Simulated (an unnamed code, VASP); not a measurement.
## BeTe: VASP beside the unnamed code

Aim: how closely do two programs agree when they are given the same cell, functional and k mesh? The cell is taken from a series of VASP runs on this material, whose earlier steps may have relaxed, scaled or displaced it; both programs get it as it stands.

Program: the unnamed code. Level of theory: plane waves, with VASP 6.6.1 beside it; band structure at r2SCAN-EpsX with an exact-exchange share of 0.133 and band structure at HSE06, spin-orbit coupling. Results are calculated unless marked as measured.

### 1. The structure

It takes space group F-43m (No. 216, cubic). The conventional cell has a = 5.663 Å, b = 5.663 Å, c = 5.663 Å, α = 90.00°, β = 90.00°, γ = 90.00°. Nearest to Te lie 4 Be at 2.45 Å. Nearest to Be lie 4 Te at 2.45 Å. Farther neighbours and most contacts between anions are not listed.

Coordinates:

```cif
data_structure
_symmetry_space_group_name_H-M 'P 1'
_symmetry_Int_Tables_number 1
_cell_length_a 4.0043
_cell_length_b 4.0043
_cell_length_c 4.0043
_cell_angle_alpha 60.000
_cell_angle_beta 60.000
_cell_angle_gamma 60.000
_cell_volume 45.40
loop_
_atom_site_label
_atom_site_type_symbol
_atom_site_fract_x
_atom_site_fract_y
_atom_site_fract_z
_atom_site_occupancy
Te1 Te 0.25000 0.25000 0.25000 1
Be2 Be 0.00000 0.00000 0.00000 1
```

### 2. The unnamed code: band structure, r2SCAN-EpsX with an exact-exchange share of 0.133

The unnamed code runs on its default PAW (the set named soft_2) files.

The same path points are solved in both programs, so levels can be compared one by one.

Contents of input.yaml:

```yaml
crystal:
  lattice:
    - [0.0, 2.8314587876, 2.8314587876]
    - [2.8314587876, 0.0, 2.8314587876]
    - [2.8314587876, 2.8314587876, 0.0]
  atoms:
    - { symbol: Te, position: [0.25, 0.25, 0.25] }
    - { symbol: Be, position: [0.0, 0.0, 0.0] }
hamiltonian:
  xc: { exchange: r2scan, correlation: r2scan, exx: { coeff: 0.133 } }
  pseudopotentials: { kind: paw }
kpoints:
  mp_grid: { grid: [5, 5, 5] }
  band_path:
    path:
      - [0.0, 0.0, 0.0]
      - [0.5, 0.0, 0.5]
      - [0.5, 0.22222, 0.72222]
      - [0.40278, 0.34722, 0.75]
      - [0.125, 0.125, 0.25]
      - [0.27778, 0.27778, 0.27778]
      - [0.55556, 0.38889, 0.55556]
      - [0.58333, 0.25, 0.66667]
      - [0.5, 0.30556, 0.69444]
      - [0.48611, 0.48611, 0.52778]
      - [0.625, 0.25, 0.625]
      - [0.5, 0.0, 0.5]
    npoints: 1
scf:
  occupations: { method: gaussian, width: 0.03 }
  n_extra_bands: 7
output:
  forces: true
  stress: true
  eigenvalues: true
```

The run is started by

```console
$ dft run input.yaml --threads 4 --pin off --max-ram 9216MiB --backend cpu --events-out ev --progress --plain --runs-dir out
```

Numbers of over 12 decimals in the logs are rounded to 6 here.

Log:

```text
Warning: output.stress: scf.convergence.dr2_threshold = 1e-7 eV (the SCF's general default) is looser than the 2e-10 eV advised for a printed stress (1e-10 eV for each atom of the cell: 2). What an SCF threshold leaves in a stress goes as its square root, and in the free energy as the threshold itself, and one threshold admits the most on a small cell: [figures from the program's tests cut] Set scf.convergence.dr2_threshold to 2e-10 eV or tighter. The threshold is an SCF's pass mark: one that does not reach it within its budget of iterations ends unconverged, or closes short of it on a stop that the run arms, and scf.convergence.dr2_threshold's page says what that costs each kind of run
Warning: output.stress: scf.exx.energy_threshold = 1e-6 eV is looser than the 2e-8 eV advised for a stress under a hybrid functional (1e-8 eV for each atom of the cell: 2). Every SCF of the exchange loop can meet its threshold on dr2 while the loop round them stops early: no threshold on dr2 bounds what that leaves in the stress. Set scf.exx.energy_threshold to 2e-8 eV or tighter. The threshold is the loop's pass mark: a loop that does not reach it within its budget of cycles ends unconverged, and scf.exx.energy_threshold's page has the law
scf.n_extra_bands = 7 over 9 filled bands (N_el = 18.0): the run solves 16 bands
Engine: dft, x86_64-unknown-linux-gnu
Pseudopotentials: kind: paw
Pseudopotential: Te, paw, valence charge 16, recommended cutoff 500 eV (meta_gga), Te.paw
Pseudopotential: Be, paw, valence charge 2, recommended cutoff 500 eV (meta_gga), Be.paw
Functional definition: unnamed
  parameter a_1 = 0.133
  exchange = (1 - a_1)*r2scan_x + a_1*exact_x
  correlation = r2scan_c
Crystal: 2 atoms, lattice volume = 45.401 Å³
Basis set: ecut = 500 eV, 1139 PW (Γ), exchange–correlation on 120×120×120 points (64 copies of the dense FFT grid, shifted against one another)
Bands: 16, of which v1, the nominal top of the filled ones, is band 9 counted from 1 (8 counted from 0)
Symmetry: 24 space group operations
Space group: F-43m (ITA 216), of the structure as read, at distance tolerance 3.6e-5 Å
k-points: 10 of 125 (time reversal used)
Non-local potential: Te, projectors of the file, l = 0: 2, l = 1: 2, l = 2: 2, l = 3: 2
Non-local potential: Be, projectors of the file, l = 0: 2, l = 1: 2, l = 2: 1
PAW form: soft (Blöchl's): semilocal exchange-correlation on the pseudo side does not see the compensation charge
PAW frozen core: Te, regenerated for the run's functional, and the local potential with it (the file was generated under x = pbe(κ = 0.804, μ = 0.219515), c = pbe(β = 0.066725))
PAW frozen core: Be, regenerated for the run's functional, and the local potential with it (the file was generated under x = pbe(κ = 0.804, μ = 0.219515), c = pbe(β = 0.066725))
PAW one-centre angular grid: Te, 590 points (default); XC on 160 Gauss nodes
PAW one-centre angular grid: Be, 302 points (default); XC on 255 of its mesh's 2635 points in the sphere
Initial density: superposition of atomic densities (neutral atoms: chi_scale 0, normalization atom), corrected by the library's trained network
Initial wavefunctions: pseudopotential atomic-orbital guess
Functional: x = r2scan, c = r2scan; τ floored in thin density (d = 2e-4 eV/Å³), warm-up for x = 0.867 r2scan + 0.133 exact, c = r2scan; τ floored in thin density (d = 2e-4 eV/Å³)
SCF iter   1: F=—  HF=-7089.036579 eV  |F-HF|=—  |Δ(HF+E_count)|=         —  Δρ=3.77e-3  dr2=9.62e-3  dr2_τ=1.64e-2  ethr=1.77e-3  ⟨swp⟩=10.2  Hψ=851  notcnv=0
preconditioner: auto → none  [insulator: Δε(μ)=2.437 eV  Ē_g=13.301 eV  σ=0.030 eV  W_gap=1.00  n_scr=14 (ndim 8)  ℏωp=15.6 eV  f_vac=0.011  D(μ)=0.00/eV (n_scr^D=0)]
SCF iter   2: F=—  HF=-7089.069416 eV  |F-HF|=—  |Δ(HF+E_count)|=   3.28e-2  Δρ=1.85e-3  dr2=1.50e-3  dr2_τ=2.93e-5  ethr=5.35e-5  ⟨swp⟩=4.8  Hψ=468  notcnv=0  defer=6
iter 3 solved again at ethr=1.79e-7 eV; its pass at ethr=8.34e-6 eV (dr2=3.22e-5 eV) is discarded
SCF iter   3: F=-7089.069980 eV  HF=-7089.069961 eV  |F-HF|=1.86e-5  |Δ(HF+E_count)|=   5.45e-4  Δρ=3.71e-4  dr2=3.24e-5  dr2_τ=1.46e-6  ethr=1.79e-7  ⟨swp⟩=3.0  Hψ=653  notcnv=0
SCF 1 stopped early in 3 iterations: F = -7089.069980 eV  dr2 = 3.24e-5
  greatest PAW one-centre occupation: 0.997 electrons in one spin orbital (limit 2), on the Te atom at site 0 (counted from 0), in its partial waves of l = 2
Initial density: handed on by an earlier stage of this run
Initial wavefunctions: those handed on with the density
Functional: x = 0.867 r2scan + 0.133 exact, c = r2scan; τ floored in thin density (d = 2e-4 eV/Å³)
Frozen-core exchange: fock
SCF iter   1: F=—  HF=-7089.130582 eV  |F-HF|=—  |Δ(HF+E_count)|=         —  Δρ=1.05e-3  dr2=4.18e-4  dr2_τ=8.10e-6  ethr=1.80e-6  ⟨swp⟩=6.1  Hψ=695  notcnv=0
preconditioner: auto → none  [insulator: Δε(μ)=3.107 eV  Ē_g=14.294 eV  σ=0.030 eV  W_gap=1.00  n_scr=14 (ndim 8)  ℏωp=15.6 eV  f_vac=0.011  D(μ)=0.00/eV (n_scr^D=0)]
SCF iter   2: F=—  HF=-7089.130526 eV  |F-HF|=—  |Δ(HF+E_count)|=   5.67e-5  Δρ=4.01e-4  dr2=5.75e-5  dr2_τ=4.92e-7  ethr=1.80e-6  ⟨swp⟩=3.0  Hψ=283  notcnv=0
SCF iter   3: F=—  HF=-7089.130760 eV  |F-HF|=—  |Δ(HF+E_count)|=   2.34e-4  Δρ=1.90e-4  dr2=1.32e-5  dr2_τ=1.29e-7  ethr=2.62e-7  ⟨swp⟩=3.0  Hψ=290  notcnv=0
SCF iter   4: F=—  HF=-7089.130762 eV  |F-HF|=—  |Δ(HF+E_count)|=   1.57e-6  Δρ=5.37e-5  dr2=1.89e-6  dr2_τ=7.23e-9  ethr=7.28e-8  ⟨swp⟩=2.7  Hψ=265  notcnv=0
SCF iter   5: F=-7089.130762 eV  HF=-7089.130762 eV  |F-HF|=2.68e-8  |Δ(HF+E_count)|=   8.74e-8  Δρ=7.57e-6  dr2=1.65e-7  dr2_τ=5.31e-10  ethr=9.80e-9  ⟨swp⟩=3.3  Hψ=367  notcnv=0  defer=1
SCF 2 stopped early in 5 iterations: F = -7089.130762 eV  dr2 = 1.65e-7
hybrid outer 1: dexx = +1.993e-4 eV, tail = 1.67e-6 eV
Frozen-core exchange: fock
SCF iter   1: F=—  HF=-7089.130775 eV  |F-HF|=—  |Δ(HF+E_count)|=         —  Δρ=1.64e-5  dr2=2.29e-7  dr2_τ=2.46e-9  ethr=4.64e-8  ⟨swp⟩=5.2  Hψ=428  notcnv=0
preconditioner: auto → none  [insulator: Δε(μ)=3.111 eV  Ē_g=14.291 eV  σ=0.030 eV  W_gap=1.00  n_scr=14 (ndim 8)  ℏωp=15.6 eV  f_vac=0.011  D(μ)=0.00/eV (n_scr^D=0)]
SCF iter   2: F=-7089.130775 eV  HF=-7089.130775 eV  |F-HF|=1.11e-9  |Δ(HF+E_count)|=   7.17e-8  Δρ=3.80e-6  dr2=7.54e-9  dr2_τ=1.79e-10  ethr=1.20e-9  ⟨swp⟩=3.0  Hψ=286  notcnv=0
SCF 3 converged in 2 iterations: F = -7089.130775 eV  dr2 = 7.54e-9
  Residual-converged pass: ⟨swp⟩=4.0  Hψ=356  notcnv=0  max |occ|·‖R‖ = 2.4e-6 eV (tolerance 2.4e-6 eV)  dr2=7.32e-9  dr2_τ=1.67e-10  dr2_onsite=1.96e-10  max |Δocc| = 0.0e0
hybrid outer 2: dexx = +2.353e-8 eV, tail = 1.60e-8 eV, Δε = 7.27e-4 eV (about 1.14e-4 eV left of the loop's levels)
NSCF: frozen V_eff on 12 k-points
hybrid SCF converged: 2 outer / 7 inner (+3 warm-up), last move |dexx| = 2.35e-8 eV, tail = 1.60e-8 eV
Stability not checked: this state was not tested for a lower state beside it, because the functional holds exact exchange (a hybrid, or Hartree-Fock), whose exchange loop this test does not read (fock_operator; see scf.lower_state_search)
Free energy (F): -7089.130775 eV
Frozen-core exchange: fock
Harris-Foulkes:  -7089.130775 eV  (|F-HF|=1.11e-9)
Internal energy: -7089.130775 eV  (E = F + TS)
E sigma→0 (E₀):  -7089.130775 eV
Fermi energy:    8.212719 eV
--- Per-component energies (eV) ---
  E_band       = -303.552316
  E_kinetic    = 199.259256
  E_local      = -1383.079088  (includes V_loc(G=0)·N_el)
  E_nonlocal   = -306.245820
  E_hartree    = 863.429993
  E_xc         = -117.792531
  E_vxc        = -116.357977  (∫ρ·V_xc dr)
  E_exx        = -29.448250  (= α·E_x^exact, valence–valence)
  E_paw        = -4734.563455  (= ΣΔE_a)
  E_vpaw       = -371.197811  (= ΣTr[D̂ρ^β])
  E_aug_tail   = -0.000036  (compensation charges beyond the density's cutoff)
  E_vtau       = 6.107284  (kinetic-family band-sum trace: ∫τ·v_τ [+ j·A + Jᵃ·Aᵃ] dr)
  E_ewald      = -1580.841214
  E_core_change = 0.150371  (= ΣΔE_core)
  E_smearing   = -0.000000  (= −TS)
  E_closure    = -0.000001  (closes the sum)
  Σ components = -7089.130775   (vs F -7089.130775, Δ=0.00e0)
--- Forces (eV/Å), atoms counted from 1 ---
  atom   1  Te     0.00000000    -0.00000000     0.00000000
  atom   2  Be     0.00000000     0.00000000     0.00000000
  max |Σ_I F_I| component: 3.09e-16 eV/Å
--- Stress (GPa, compression-positive) ---
       -0.474117      -0.000000      -0.000000
       -0.000000      -0.474117       0.000000
       -0.000000       0.000000      -0.474117
  P = ⅓ Tr σ = -0.4741 GPa (-4.741 kbar)
--- Band table (eV; the first three rows and the last of 10) ---
  k-point 0: bands = [... 5 lower, -6.6143, 6.6574, 6.6574, 6.6574, 11.4182, 11.4182, 11.4182, 11.7243, ... 3 higher]
  k-point 1: bands = [... 5 lower, -6.2131, 3.9844, 6.1431, 6.1431, 11.2186, 12.1516, 12.1516, 14.2967, ... 3 higher]
  k-point 2: bands = [... 5 lower, -5.3386, 1.1558, 5.5470, 5.5470, 10.8905, 12.4632, 12.4632, 15.9306, ... 3 higher]
  k-point 9: bands = [... 5 lower, -4.7395, 1.6469, 2.9256, 3.9307, 12.2519, 12.8673, 13.3585, 16.3368, ... 3 higher]
```

Run time: 24 s. Hardware: 4 threads of Intel Xeon Platinum 8488C (Sapphire Rapids), shared host; peak memory 1.2 GiB.

### 3. VASP: band structure, r2SCAN-EpsX with an exact-exchange share of 0.133

The same cell, functional, mesh and smearing now go to VASP, with its own data sets and cutoff.

Lines of VASP's logs that name or quote its potential files are left out.

The run reads the wave functions of an earlier VASP run, which isn't shown here.

Contents of INCAR:

```
SYSTEM = BeTe
PREC = Accurate
ENCUT = 350
EDIFF = 1E-06
NELM = 100
ISMEAR = 0
SIGMA = 0.03
LREAL = .FALSE.
ALGO = Normal
LHFCALC = .TRUE.
AEXX = 0.133
METAGGA = R2SCAN
LASPH = .TRUE.
NBANDS = 10
PRECFOCK = Fast
HFRCUT = -1
LORBIT = 11
LWAVE = .FALSE.
LCHARG = .FALSE.
KPAR = 4
```

Contents of POSCAR:

```
BeTe
1.0
    0.0000000000      2.8314587876      2.8314587876
    2.8314587876      0.0000000000      2.8314587876
    2.8314587876      2.8314587876      0.0000000000
Te Be
1 1
Direct
    0.2500000000      0.2500000000      0.2500000000
    0.0000000000      0.0000000000      0.0000000000
```

Contents of KPOINTS:

```
Automatic mesh
0
Gamma
5 5 5
0 0 0
```

Contents of KPOINTS_OPT:

```
Line mode
10
Line-mode
Reciprocal
  0.00000000   0.00000000   0.00000000 GAMMA
  0.50000000   0.00000000   0.50000000 X

  0.50000000   0.00000000   0.50000000 X
  0.50000000   0.25000000   0.75000000 W

  0.50000000   0.25000000   0.75000000 W
  0.37500000   0.37500000   0.75000000 K

  0.37500000   0.37500000   0.75000000 K
  0.00000000   0.00000000   0.00000000 GAMMA

  0.00000000   0.00000000   0.00000000 GAMMA
  0.50000000   0.50000000   0.50000000 L

  0.50000000   0.50000000   0.50000000 L
  0.62500000   0.25000000   0.62500000 U

  0.62500000   0.25000000   0.62500000 U
  0.50000000   0.25000000   0.75000000 W

  0.50000000   0.25000000   0.75000000 W
  0.50000000   0.50000000   0.50000000 L

  0.50000000   0.50000000   0.50000000 L
  0.37500000   0.37500000   0.75000000 K

  0.62500000   0.25000000   0.62500000 U
  0.50000000   0.00000000   0.50000000 X
```

The projector-augmented-wave data sets are Te and Be (PBE family, release 64).

The run is started by

```console
$ mpirun -np 4 vasp_std
```

Log:

```text
[banner, memory and clock lines left out]
running    4 mpi-ranks, on    1 nodes
 distrk:  each k-point on    1 cores,    4 groups
 distr:  one band on    1 cores,    1 groups

 POSCAR found type information on POSCAR TeBe
 POSCAR found :  2 types and       2 ions
|                                                                             |
|               ----> ADVICE to this user running VASP <----                  |
|                                                                             |
|     You enforced a specific xc type in the INCAR file but a different       |
|     [... a line on the potential file left out ...]
|     I HOPE YOU KNOW WHAT YOU ARE DOING!                                     |
|                                                                             |

 LDA part: xc-table for (None), standard interpolation
 found WAVECAR, reading the header
 POSCAR, INCAR and KPOINTS ok, starting setup
 FFT: planning ... GRIDC
 FFT: planning ... GRID_SOFT
 FFT: planning ... GRID
 HFRCUT set to (new)   11.065237
 reading WAVECAR
 the WAVECAR file was read successfully
 initial charge from wavefunction
 entering main loop
       N       E                     dE             d eps       ncg     rms          rms(c)
DAV:   1    -0.285108748973E+02   -0.28511E+02   -0.90140E-01   202   0.667E+00    0.562E+00
DAV:   2    -0.285161645377E+02   -0.52896E-02   -0.16163E-02   230   0.987E-01    0.380E+00
DAV:   3    -0.285163528328E+02   -0.18830E-03   -0.88312E-04   246   0.222E-01    0.240E+00
DAV:   4    -0.285164669746E+02   -0.11414E-03   -0.22096E-04   252   0.107E-01    0.148E+00
DAV:   5    -0.285165148239E+02   -0.47849E-04   -0.48575E-05   268   0.558E-02    0.910E-01
DAV:   6    -0.285165323439E+02   -0.17520E-04   -0.13093E-05   256   0.322E-02    0.554E-01
DAV:   7    -0.285165391383E+02   -0.67944E-05   -0.44480E-06   258   0.194E-02    0.336E-01
DAV:   8    -0.285165418920E+02   -0.27537E-05   -0.16812E-06   250   0.120E-02    0.204E-01
DAV:   9    -0.285165430360E+02   -0.11440E-05   -0.66929E-07   220   0.756E-03    0.123E-01
DAV:  10    -0.285165435084E+02   -0.47239E-06   -0.25587E-07   118   0.483E-03
   1 F= -.28516544E+02 E0= -.28516544E+02  d E =-.147446E-19
 Start KPOINTS_OPT (optional k-point list driver)
k-point batch [1-10\100]
       N       E                     dE             ncg
DAV:   1     0.252728499140E+03   -0.70477E+03      200
DAV:   2    -0.499835938803E+01   -0.25773E+03      258
DAV:   3    -0.188282937453E+02   -0.13830E+02      280
DAV:   4    -0.189464326336E+02   -0.11814E+00      256
DAV:   5    -0.189478066862E+02   -0.13741E-02      264
DAV:   6    -0.189478307727E+02   -0.24086E-04      276
DAV:   7    -0.189478315915E+02   -0.81884E-06      274
[...]
k-point batch [91-100\100]
       N       E                     dE             ncg
DAV:   1     0.115024592920E+03   -0.23787E+04      200
DAV:   2    -0.942964901971E+02   -0.20932E+03      244
DAV:   3    -0.103767715277E+03   -0.94712E+01      314
DAV:   4    -0.103849130743E+03   -0.81415E-01      268
DAV:   5    -0.103850220011E+03   -0.10893E-02      288
DAV:   6    -0.103850257926E+03   -0.37915E-04      304
DAV:   7    -0.103850258145E+03   -0.21895E-06      290
```

OUTCAR, selected parts (step 3):

```text
ion  position               nearest neighbor table
   1  0.250  0.250  0.250-   2 2.45   2 2.45   2 2.45   2 2.45
   2  0.000  0.000  0.000-   1 2.45   1 2.45   1 2.45   1 2.45

  LATTYP: Found a face centered cubic cell.
 ALAT       =     5.6629175752

 Subroutine GETGRP returns: Found 24 space group operations
 (whereof 24 operations were pure point group operations)

The static configuration has the point symmetry T_d .

 Found     10 irreducible k-points:

   k-points           NKPTS =     10   k-points in BZ     NKDIM =    125   number of bands    NBANDS=     10

   dimension x,y,z NGX =    24 NGY =   24 NGZ =   24
   dimension x,y,z NGXF=    48 NGYF=   48 NGZF=   48

   ENCUT  =  350.0 eV  25.72 Ry    5.07 a.u.   6.11  6.11  6.11*2*pi/ulx,y,z

   NELECT =       8.0000    total number of electrons

 k-points in reciprocal lattice and weights: Automatic mesh
   0.00000000  0.00000000  0.00000000       0.008
   0.20000000  0.00000000  0.00000000       0.064
   0.40000000  0.00000000  0.00000000       0.064
   0.20000000  0.20000000  0.00000000       0.048
   0.40000000  0.20000000  0.00000000       0.192
  -0.40000000  0.20000000  0.00000000       0.192
  -0.20000000  0.20000000  0.00000000       0.096
   0.40000000  0.40000000  0.00000000       0.048
  -0.40000000  0.40000000  0.00000000       0.096
  -0.40000000  0.40000000  0.20000000       0.192

  exchange ACFDT corr.  =         0.00000000  see jH, gK, PRB 81, 115126

 average (electrostatic) potential at core
       1 -90.7988       2 -34.4907

 E-fermi :   4.5489

 k-point     1 :       0.0000    0.0000    0.0000
  band No.  band energies     occupation
      1      -8.8745      2.00000
      2       4.3643      2.00000
      3       4.3643      2.00000
      4       4.3643      2.00000
      5       9.1255      0.00000
      6       9.1255      0.00000
      7       9.1255      0.00000
      8       9.3659      0.00000
      9      14.1543      0.00000
    ...

 k-point     2 :       0.2000    0.0000    0.0000
  band No.  band energies     occupation
      1      -8.4800      2.00000
      2       1.6916      2.00000
      3       3.8514      2.00000
      4       3.8514      2.00000
      5       8.9061      0.00000
      6       9.8574      0.00000
      7       9.8574      0.00000
      8      11.9814      0.00000
      9      14.6766      0.00000
    ...

 k-point     3 :       0.4000    0.0000    0.0000
  band No.  band energies     occupation
      1      -7.6055      2.00000
      2      -1.1377      2.00000
      3       3.2529      2.00000
      4       3.2529      2.00000
      5       8.5772      0.00000
      6      10.1651      0.00000
      7      10.1651      0.00000
      8      13.6613      0.00000
      9      15.9606      0.00000
    ...

  energy-cutoff  :      350.00
  volume of cell :       45.40
      direct lattice vectors                 reciprocal lattice vectors
     0.000000000  2.831458788  2.831458788    -0.176587419  0.176587419  0.176587419
     2.831458788  0.000000000  2.831458788     0.176587419 -0.176587419  0.176587419
     2.831458788  2.831458788  0.000000000     0.176587419  0.176587419 -0.176587419

 POSITION                                       TOTAL-FORCE (eV/Angst)
 -----------------------------------------------------------------------------------
      1.41573      1.41573      1.41573         0.000000     -0.000000     -0.000000
      0.00000      0.00000      0.00000        -0.000000      0.000000      0.000000
 -----------------------------------------------------------------------------------
    total drift:                                0.000000      0.000001     -0.000000

  FREE ENERGIE OF THE ION-ELECTRON SYSTEM (eV)
  ---------------------------------------------------
  free  energy   TOTEN  =       -28.5165435084 eV

  energy  without entropy=      -28.5165435084  energy(sigma->0) =      -28.51654351

 total charge
# of ion       s       p       d       tot
------------------------------------------
    1        1.319   2.267   0.032   3.617
    2        0.359   0.539   0.000   0.898
--------------------------------------------------
tot          1.678   2.805   0.032   4.515

[... 3 further parts left out ...]
```

[end of part 1 of 2]

[Lines on the potential files, build, host, timing and source positions are cut from VASP's logs without a mark.]

[Logs are printed without paths, hosts, clocks, repeated set-up lines and the standing remarks that a program may print on its own settings, such as how far it seeks lower states.]

[Hosts, paths, dates, database ids (printed as entryN), source tags and the programs' standing remarks are cut or masked in the printed files.]
